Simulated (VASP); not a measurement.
# Ag3Pt4 in VASP: a series of runs

The runs below take Ag3Pt4 through work function, with PBE.

Everything below comes from runs of VASP 6.6.1. Logs are shortened: lines on timing, memory, paths and dates and some standing lists are left out, and cuts for length are marked.

## (1) The slab as given

The cell holds a slab with vacuum, 7 atoms: a = 2.795 Å, b = 2.795 Å, c = 29.239 Å, α = 90.00°, β = 90.00°, γ = 120.00°.

## (2) Work function, PBE

INCAR reads:

```
PREC = Accurate
ENCUT = 520
EDIFF = 1E-6
ISMEAR = -1
SIGMA = 0.05
LREAL = False
LASPH = True
NELM = 80
ALGO = Fast
ISIF = 2
LWAVE = False
LCHARG = False
LDIPOL = True
IDIPOL = 3
DIPOL = 0.5 0.5 0.500
GGA = PE
EFIELD = 0.1
LVHAR = True
LVACPOTAV = True
```

KPOINTS reads:

```
Automatic mesh
0
Gamma
  11 11 1
```

POSCAR reads:

```
Ag3Pt4
1.0
    2.7953457527      0.0000000000      0.0000000000
   -1.3976728764      2.4208404343      0.0000000000
    0.0000000000      0.0000000000     29.2394945589
Pt Ag
4 3
Direct
    0.3333333333      0.6666666667      0.2565023819
    0.0000000000      0.0000000000      0.4188341273
    0.6666666667      0.3333333333      0.5811658727
    0.3333333333      0.6666666667      0.7434976181
    0.6666666667      0.3333333333      0.3376682546
    0.3333333333      0.6666666667      0.5000000000
    0.0000000000      0.0000000000      0.6623317454
```

Potentials or basis: VASP PAW PBE potentials, release 64 (Pt, Ag).

Command:

```console
> cat potpaw_PBE.64/Pt/POTCAR potpaw_PBE.64/Ag/POTCAR > POTCAR
> mpirun -np 1 vasp_std > vasp.out
```

OUTCAR:

```text
PREC = Accurate
   ENCUT = 520
   EDIFF = 1E-6
   ISMEAR = -1
   LREAL = False
   LASPH = True
   NELM = 80
   ISIF = 2
   GGA = PE

 ion  position               nearest neighbor table
   1  0.333  0.667  0.257-   5 2.87   5 2.87   5 2.87
   2  0.000  0.000  0.419-   6 2.87   5 2.87   6 2.87   5 2.87   6 2.87   5 2.87
   3  0.667  0.333  0.581-   6 2.87   7 2.87   6 2.87   7 2.87   7 2.87   6 2.87
   4  0.333  0.667  0.743-   7 2.87   7 2.87   7 2.87
   5  0.667  0.333  0.338-   1 2.87   2 2.87   1 2.87   2 2.87   2 2.87   1 2.87
   6  0.333  0.667  0.500-   3 2.87   2 2.87   3 2.87   2 2.87   2 2.87   3 2.87
   7  0.000  0.000  0.662-   4 2.87   3 2.87   4 2.87   3 2.87   4 2.87   3 2.87

  LATTYP: Found a hexagonal cell.
 ALAT       =     2.7953457527
 C/A-ratio  =    10.4600636721

  Lattice vectors:

 A1 = (   2.7953457527,   0.0000000000,   0.0000000000)
 A2 = (  -1.3976728764,   2.4208404343,   0.0000000000)
 A3 = (   0.0000000000,   0.0000000000,  29.2394945589)

Analysis of symmetry for initial positions (statically):
=====================================================================
 Subroutine PRICEL returns:
 Original cell was already a primitive cell.

 Routine SETGRP: Setting up the symmetry group for a
 hexagonal supercell.

 Subroutine GETGRP returns: Found 12 space group operations
 (whereof  6 operations were pure point group operations)
 out of a pool of 24 trial point group operations.

The static configuration has the point symmetry C_3v.
 The point group associated with its full space group is D_3d.

Analysis of symmetry for dynamics (positions and initial velocities):
=====================================================================
 An external electric field (EFIELD) may reduce the allowed symmetry operations
 Subroutine PRICEL returns:
 Original cell was already a primitive cell.

 Routine SETGRP: Setting up the symmetry group for a
 hexagonal supercell.

 Subroutine GETGRP returns: Found  6 space group operations
 (whereof  6 operations were pure point group operations)
 out of a pool of 24 trial point group operations.

The dynamic configuration has the point symmetry C_3v.

 Subroutine INISYM returns: Found  6 space group operations
 (whereof  6 operations are pure point group operations),
 and found     1 'primitive' translations

----------------------------------------------------------------------------------------

                                     Primitive cell

  volume of cell :     197.8662

  direct lattice vectors                    reciprocal lattice vectors
     2.795345753  0.000000000  0.000000000     0.357737500  0.206539842  0.000000000
    -1.397672876  2.420840434  0.000000000     0.000000000  0.413079683  0.000000000
     0.000000000  0.000000000 29.239494559     0.000000000  0.000000000  0.034200318

  length of vectors
     2.795345753  2.795345753 29.239494559     0.413079683  0.413079683  0.034200318

  position of ions in fractional coordinates (direct lattice)
     0.333333333  0.666666667  0.256502382
     0.000000000  0.000000000  0.418834127
     0.666666667  0.333333333  0.581165873
     0.333333333  0.666666667  0.743497618
     0.666666667  0.333333333  0.337668255
     0.333333333  0.666666667  0.500000000
     0.000000000  0.000000000  0.662331745

  ion indices of the primitive-cell ions
   primitive index   ion index
                 1           1
                 2           2
                 3           3
                 4           4
                 5           5
                 6           6
                 7           7

----------------------------------------------------------------------------------------

 KPOINTS: Automatic mesh

Automatic generation of k-mesh.
 Grid dimensions read from file:
 generate k-points for:   11   11    1

 Generating k-lattice:

  Cartesian coordinates                     Fractional coordinates (reciprocal lattice)
     0.032521591  0.018776349  0.000000000     0.090909091  0.000000000  0.000000000
     0.000000000  0.037552698  0.000000000     0.000000000  0.090909091  0.000000000
     0.000000000  0.000000000  0.034200318     0.000000000  0.000000000  1.000000000

  Length of vectors
     0.037552698  0.037552698  0.034200318

  Shift w.r.t. Gamma in fractional coordinates (k-lattice)
     0.000000000  0.000000000  0.000000000

 Subroutine IBZKPT returns following result:
 ===========================================

 Found     16 irreducible k-points:

 Following reciprocal coordinates:
            Coordinates               Weight
  0.000000  0.000000  0.000000      1.000000
  0.090909  0.000000  0.000000      6.000000
  0.181818  0.000000  0.000000      6.000000
  0.272727  0.000000  0.000000      6.000000
  0.363636  0.000000  0.000000      6.000000
  0.454545  0.000000  0.000000      6.000000
[... 8 lines left out ...]
  0.272727  0.272727  0.000000      6.000000
  0.363636  0.272727  0.000000      6.000000
   k-points           NKPTS =     16   k-points in BZ     NKDIM =     16   number of bands    NBANDS=     43
   number of dos      NEDOS =    301   number of ions     NIONS =      7
   total plane-waves  NPLWV = 129024
   dimension x,y,z NGX =    24 NGY =   24 NGZ =  224
   dimension x,y,z NGXF=    48 NGYF=   48 NGZF=  448
   ions per type =               4   3
   NGX,Y,Z   is equivalent  to a cutoff of  14.27, 14.27, 12.74 a.u.
   NGXF,Y,Z  is equivalent  to a cutoff of  28.55, 28.55, 25.47 a.u.
 SYSTEM =  unknown system
   PREC   = accura    normal or accurate (medium, high low for compatibility)
   ISTART =      0    job   : 0-new  1-cont  2-samecut
   ICHARG =      2    charge: 1-file 2-atom 10-const
   ISPIN  =      1    spin polarized calculation?
   LNONCOLLINEAR =      F non collinear calculations
   LSORBIT =      F    spin-orbit coupling
   LASPH  =      T    aspherical Exc in radial PAW
   ENCUT  =  520.0 eV  38.22 Ry    6.18 a.u.   5.20  5.20 54.37*2*pi/ulx,y,z
   NELM   =     80;   NELMIN=  2; NELMDL= -5     # of ELM steps
   EDIFF  = 0.1E-05   stopping-criterion for ELM
   LREAL  =      F    real-space projection
   EDIFFG = 0.1E-04   stopping-criterion for IOM
   NSW    =      0    number of steps for IOM
   IBRION =     -1    ionic relax: 0-MD 1-quasi-New 2-CG
   NFREE  =      0    steps in history (QN), initial steepest desc. (CG)
   ISIF   =      2    stress and relaxation
   ISYM   =      2    0-nonsym 1-usesym 2-fastsym
   POTIM  = 0.5000    time-step for ionic-motion
   TEBEG  =    0.0;   TEEND  =   0.0 temperature during run
   PSTRESS=    0.0 pullay stress
   NELECT =      73.0000    total number of electrons
   NUPDOWN=      -1.0000    fix difference up-down
   EMIN   =  10.00;   EMAX   =-10.00  energy-range for DOS
   EFERMI =   0.00;   METHOD = LEGACY
   ISMEAR =    -1;   SIGMA  =   0.05  broadening in eV -4-tet -1-fermi 0-gaus
   EFERMI_NEDOS =   21; number of points for ismear=-14 and -15
   IALGO  =     68    algorithm
   IMIX   =      4    mixing-type and parameters
     AMIX     =   0.40;   BMIX     =  1.00
     AMIX_MAG =   1.60;   BMIX_MAG =  1.00
  volume/ion in A,a.u.               =      28.27       190.75
  Fermi-wavevector in a.u.,A,eV,Ry     =   1.174155  2.218830 18.757521  1.378639
  Thomas-Fermi vector in A             =   2.310556
   LORBIT       =      0    0 simple, 1 ext, 2 COOP (PROOUT), +10 PAW based schemes
   GGA     = PE    functional components
   LHFCALC =     F    Hartree Fock is set to
   AEXX    =    0.0000 exact exchange contribution
   IVDW    =     0    specifies the selected vdW correction
   LEPSILON=     F    determine dielectric tensor
   LRPA    =     F    only Hartree local field effects (RPA)
 non-spin polarized calculation
 RMM-DIIS sequential band-by-band and
  energy-cutoff  :      520.00
  volume of cell :      197.87
 maximum number of plane-waves:      5361
 NGX is ok and might be reduce to    24
   NGX = 11   NGY = 11   NGZ =109

 dipolmoment           0.000000      0.000000     -0.012510 electrons x Angstroem

 number of electron      73.0000009 magnetization

 dipolmoment           0.000000      0.000000      0.064229 electrons x Angstroem

 Free energy of the ion-electron system (eV)
  ---------------------------------------------------
  ext. energy  EPLUGINS =         0.00000000
  ---------------------------------------------------
  free energy    TOTEN  =       -31.83056460 eV

  energy without entropy =      -31.77765596  energy(sigma->0) =      -31.80411028

 E-fermi :   2.7581     XC(G=0):  -7.9083

 val. band max:        2.7527967577   @ k =   0.4545   0.0909   0.0000
 cond. band min:       2.7994039194   @ k =   0.3636   0.0000   0.0000
 fundamental gap:      0.0466071617
 Fermi energy:         2.7581038610

 k-point     1 :       0.0000    0.0000    0.0000
  band No.  band energies     occupation
      1      -5.6242      2.00000
      2      -5.1835      2.00000
      3      -4.5169      2.00000
      4      -4.3451      2.00000
      5      -3.5313      2.00000
      6      -3.3692      2.00000
[... 35 lines left out ...]
     42       3.0872      0.00276
     43       3.3971      0.00001

 k-point     2 :       0.0909    0.0000    0.0000
  band No.  band energies     occupation
      1      -5.3502      2.00000
      2      -4.9121      2.00000
      3      -4.2400      2.00000
      4      -4.0626      2.00000
      5      -3.3227      2.00000
      6      -3.1576      2.00000
[... 35 lines left out ...]
     42       3.9497      0.00000
     43       4.3867      0.00000

 k-point     3 :       0.1818    0.0000    0.0000
  band No.  band energies     occupation
      1      -4.6010      2.00000
      2      -4.1934      2.00000
      3      -3.5332      2.00000
      4      -3.3605      2.00000
      5      -2.8782      2.00000
      6      -2.6994      2.00000
[... 35 lines left out ...]
     42       5.0317      0.00000
     43       5.8990      0.00000

 k-point     4 :       0.2727    0.0000    0.0000
  band No.  band energies     occupation
      1      -3.7040      2.00000
      2      -3.4318      2.00000
      3      -2.9604      2.00000
      4      -2.9063      2.00000
      5      -2.8027      2.00000
      6      -2.5977      2.00000
[... 495 lines left out ...]
     42       7.7818      0.00000
     43       8.3934      0.00000

 k-point    15 :       0.2727    0.2727    0.0000
  band No.  band energies     occupation
      1      -2.7278      2.00000
      2      -2.4864      2.00000
      3      -2.4158      2.00000
      4      -2.3399      2.00000
      5      -2.2082      2.00000
      6      -2.1437      2.00000
[... 35 lines left out ...]
     42       9.0189      0.00000
     43       9.6639      0.00000

 k-point    16 :       0.3636    0.2727    0.0000
  band No.  band energies     occupation
      1      -2.6489      2.00000
      2      -2.3974      2.00000
      3      -2.3205      2.00000
      4      -2.2375      2.00000
      5      -2.2186      2.00000
      6      -2.1099      2.00000
[... 35 lines left out ...]
     42       8.6142      0.00000
     43       8.7857      0.00000

------------------------ aborting loop because EDIFF is reached ----------------------------------------

  FORCE on cell =-STRESS in cart. coord.  units (eV):
  Direction    XX          YY          ZZ          XY          YZ          ZX
  --------------------------------------------------------------------------------------
  -------------------------------------------------------------------------------------
  Total       -1.6558330     -1.6558330      1.6327219      0.0000000     -0.0000000      0.0000000
  in kB      -13.4077392    -13.4077392     13.2206025      0.0000000     -0.0000000      0.0000000
  external PRESSURE =      -4.5316253 kB  Pullay stress =       0.0000000 kB

 VOLUME and BASIS-vectors are now :
 -----------------------------------------------------------------------------
  energy-cutoff  :      520.00
  volume of cell :      197.87
      direct lattice vectors                 reciprocal lattice vectors
     2.795345753  0.000000000  0.000000000     0.357737500  0.206539842  0.000000000
    -1.397672876  2.420840434  0.000000000     0.000000000  0.413079683  0.000000000
     0.000000000  0.000000000 29.239494559     0.000000000  0.000000000  0.034200318

 POSITION                                       TOTAL-FORCE (eV/Angst)
 -----------------------------------------------------------------------------------
     -0.00000      1.61389      7.50000        -0.000000      0.000000     -0.080204
      0.00000      0.00000     12.24650         0.000000      0.000000      0.036761
      1.39767      0.80695     16.99300        -0.000000     -0.000000     -0.035426
     -0.00000      1.61389     21.73949        -0.000000      0.000000      0.082445
      1.39767      0.80695      9.87325        -0.000000      0.000000     -0.078719
     -0.00000      1.61389     14.61975         0.000000     -0.000000     -0.000402
      0.00000      0.00000     19.36625         0.000000      0.000000      0.075546
 -----------------------------------------------------------------------------------
    total drift:                                0.000000     -0.000000     -0.000237

  FREE ENERGIE OF THE ION-ELECTRON SYSTEM (eV)
  ---------------------------------------------------
  free  energy   TOTEN  =       -31.8305645961 eV

  energy  without entropy=      -31.7776559640  energy(sigma->0) =      -31.80411028
```

It took 7.4 min on 1 thread of Intel Xeon 6975P-C (Granite Rapids), shared host; peak memory 0.42 GiB.

Results:

```
Free energy            : -31.8306 eV
Largest force          : 0.082 eV/Å
Band gap on the k mesh : none (metal or under the smearing width)
```

Forces in eV/Å, atoms in the order of the input:
```
Pt   0.000  0.000 -0.080
Pt   0.000  0.000  0.037
Pt   0.000  0.000 -0.035
Pt   0.000  0.000  0.082
Ag   0.000  0.000 -0.079
Ag   0.000  0.000  0.000
Ag   0.000  0.000  0.076
```

The run has no spin-orbit coupling, so splittings on Pt are missing.

## (3) Work function, PBE (the (0 0 1) slab of AgPt, cut from the database cell, not relaxed)

INCAR reads:

```
SYSTEM = Ag3Pt4
PREC = Accurate
ENCUT = 520
EDIFF = 1E-6
ISMEAR = 0
SIGMA = 0.05
LREAL = .FALSE.
LASPH = .TRUE.
NELM = 60
ALGO = Normal
ISIF = 2
LWAVE = .FALSE.
LCHARG = .TRUE.
LDIPOL = .TRUE.
IDIPOL = 3
DIPOL = 0.5 0.5 0.500
GGA = PE
LELF = .TRUE.
LVHAR = .TRUE.
LVACPOTAV = .TRUE.
```

KPOINTS reads:

```
regular mesh
0
G
  11 11 1
  0 0 0
```

POSCAR is that of step 2.

Potentials or basis: VASP PAW PBE potentials, release 64 (Pt, Ag).

Command:

```console
> cat potpaw_PBE.64/Pt/POTCAR potpaw_PBE.64/Ag/POTCAR > POTCAR
> mpirun -np 1 vasp_std > vasp.out
```

OUTCAR:

```text
SYSTEM = Ag3Pt4
   PREC = Accurate
   ENCUT = 520
   EDIFF = 1E-6
   ISMEAR = 0
   LREAL = .FALSE.
   LASPH = .TRUE.
   NELM = 60
   ISIF = 2
   GGA = PE

 ion  position               nearest neighbor table
   1  0.333  0.667  0.257-   5 2.87   5 2.87   5 2.87
   2  0.000  0.000  0.419-   6 2.87   5 2.87   6 2.87   5 2.87   6 2.87   5 2.87
   3  0.667  0.333  0.581-   6 2.87   7 2.87   6 2.87   7 2.87   7 2.87   6 2.87
   4  0.333  0.667  0.743-   7 2.87   7 2.87   7 2.87
   5  0.667  0.333  0.338-   1 2.87   2 2.87   1 2.87   2 2.87   2 2.87   1 2.87
   6  0.333  0.667  0.500-   3 2.87   2 2.87   3 2.87   2 2.87   2 2.87   3 2.87
   7  0.000  0.000  0.662-   4 2.87   3 2.87   4 2.87   3 2.87   4 2.87   3 2.87

[... 941 lines left out ...]
  in kB      -13.4803902    -13.4803902     12.9694413      0.0000000      0.0000000      0.0000000
  external PRESSURE =      -4.6637797 kB  Pullay stress =       0.0000000 kB

 VOLUME and BASIS-vectors are now :
 -----------------------------------------------------------------------------
  energy-cutoff  :      520.00
  volume of cell :      197.87
      direct lattice vectors                 reciprocal lattice vectors
     2.795345753  0.000000000  0.000000000     0.357737500  0.206539842  0.000000000
    -1.397672876  2.420840434  0.000000000     0.000000000  0.413079683  0.000000000
     0.000000000  0.000000000 29.239494559     0.000000000  0.000000000  0.034200318

 POSITION                                       TOTAL-FORCE (eV/Angst)
 -----------------------------------------------------------------------------------
     -0.00000      1.61389      7.50000         0.000000     -0.000000     -0.088531
      0.00000      0.00000     12.24650        -0.000000      0.000000      0.036911
      1.39767      0.80695     16.99300         0.000000     -0.000000     -0.036911
     -0.00000      1.61389     21.73949        -0.000000      0.000000      0.088531
      1.39767      0.80695      9.87325        -0.000000      0.000000     -0.062567
     -0.00000      1.61389     14.61975        -0.000000      0.000000      0.000000
      0.00000      0.00000     19.36625         0.000000      0.000000      0.062567
 -----------------------------------------------------------------------------------
    total drift:                                0.000000     -0.000000     -0.000000

  FREE ENERGIE OF THE ION-ELECTRON SYSTEM (eV)
  ---------------------------------------------------
  free  energy   TOTEN  =       -31.8008597638 eV

  energy  without entropy=      -31.7877581204  energy(sigma->0) =      -31.79430894

 vacuum level on the upper side and lower side of the slab         8.568         8.568
```

OSZICAR:

```text
N       E                     dE             d eps       ncg     rms          rms(c)
DAV:   1     0.498690889810E+03    0.49869E+03   -0.35805E+04  1376   0.154E+03
DAV:   2    -0.913116181206E+01   -0.50782E+03   -0.48922E+03  1542   0.333E+02
DAV:   3    -0.329809553733E+02   -0.23850E+02   -0.22347E+02  1641   0.630E+01
[... 21 lines left out ...]
DAV:  25    -0.318008543756E+02   -0.12334E-05   -0.78541E-06   919   0.125E-02    0.176E-03
DAV:  26    -0.318008556747E+02   -0.12991E-05   -0.53338E-07   763   0.400E-03    0.438E-03
DAV:  27    -0.318008576789E+02   -0.20042E-05   -0.84685E-08   721   0.150E-03    0.485E-03
DAV:  28    -0.318008590980E+02   -0.14191E-05   -0.48487E-07   736   0.256E-03    0.929E-04
DAV:  29    -0.318008597638E+02   -0.66580E-06   -0.25116E-08   721   0.685E-04
   1 F= -.31800860E+02 E0= -.31794309E+02  d E =-.131016E-01
```

Wall time 4.3 min (1 thread of Intel Xeon Platinum 8375C at 2.90GHz (Ice Lake), shared host); peak memory 0.42 GiB.

What came out:

| Property | Result |
| --- | --- |
| Free energy | -31.8009 eV |
| Largest force | 0.089 eV/Å |
| Band gap on the k mesh | none (metal or under the smearing width) |
| Work function of the upper face | 5.81 eV |
| Work function of the lower face | 5.81 eV |

Forces on the atoms (eV/Å):
```
Pt   0.000  0.000 -0.089
Pt   0.000  0.000  0.037
Pt   0.000  0.000 -0.037
Pt   0.000  0.000  0.089
Ag   0.000  0.000 -0.063
Ag   0.000  0.000  0.000
Ag   0.000  0.000  0.063
```

Spin-orbit coupling is left out, which matters for the levels of Pt.
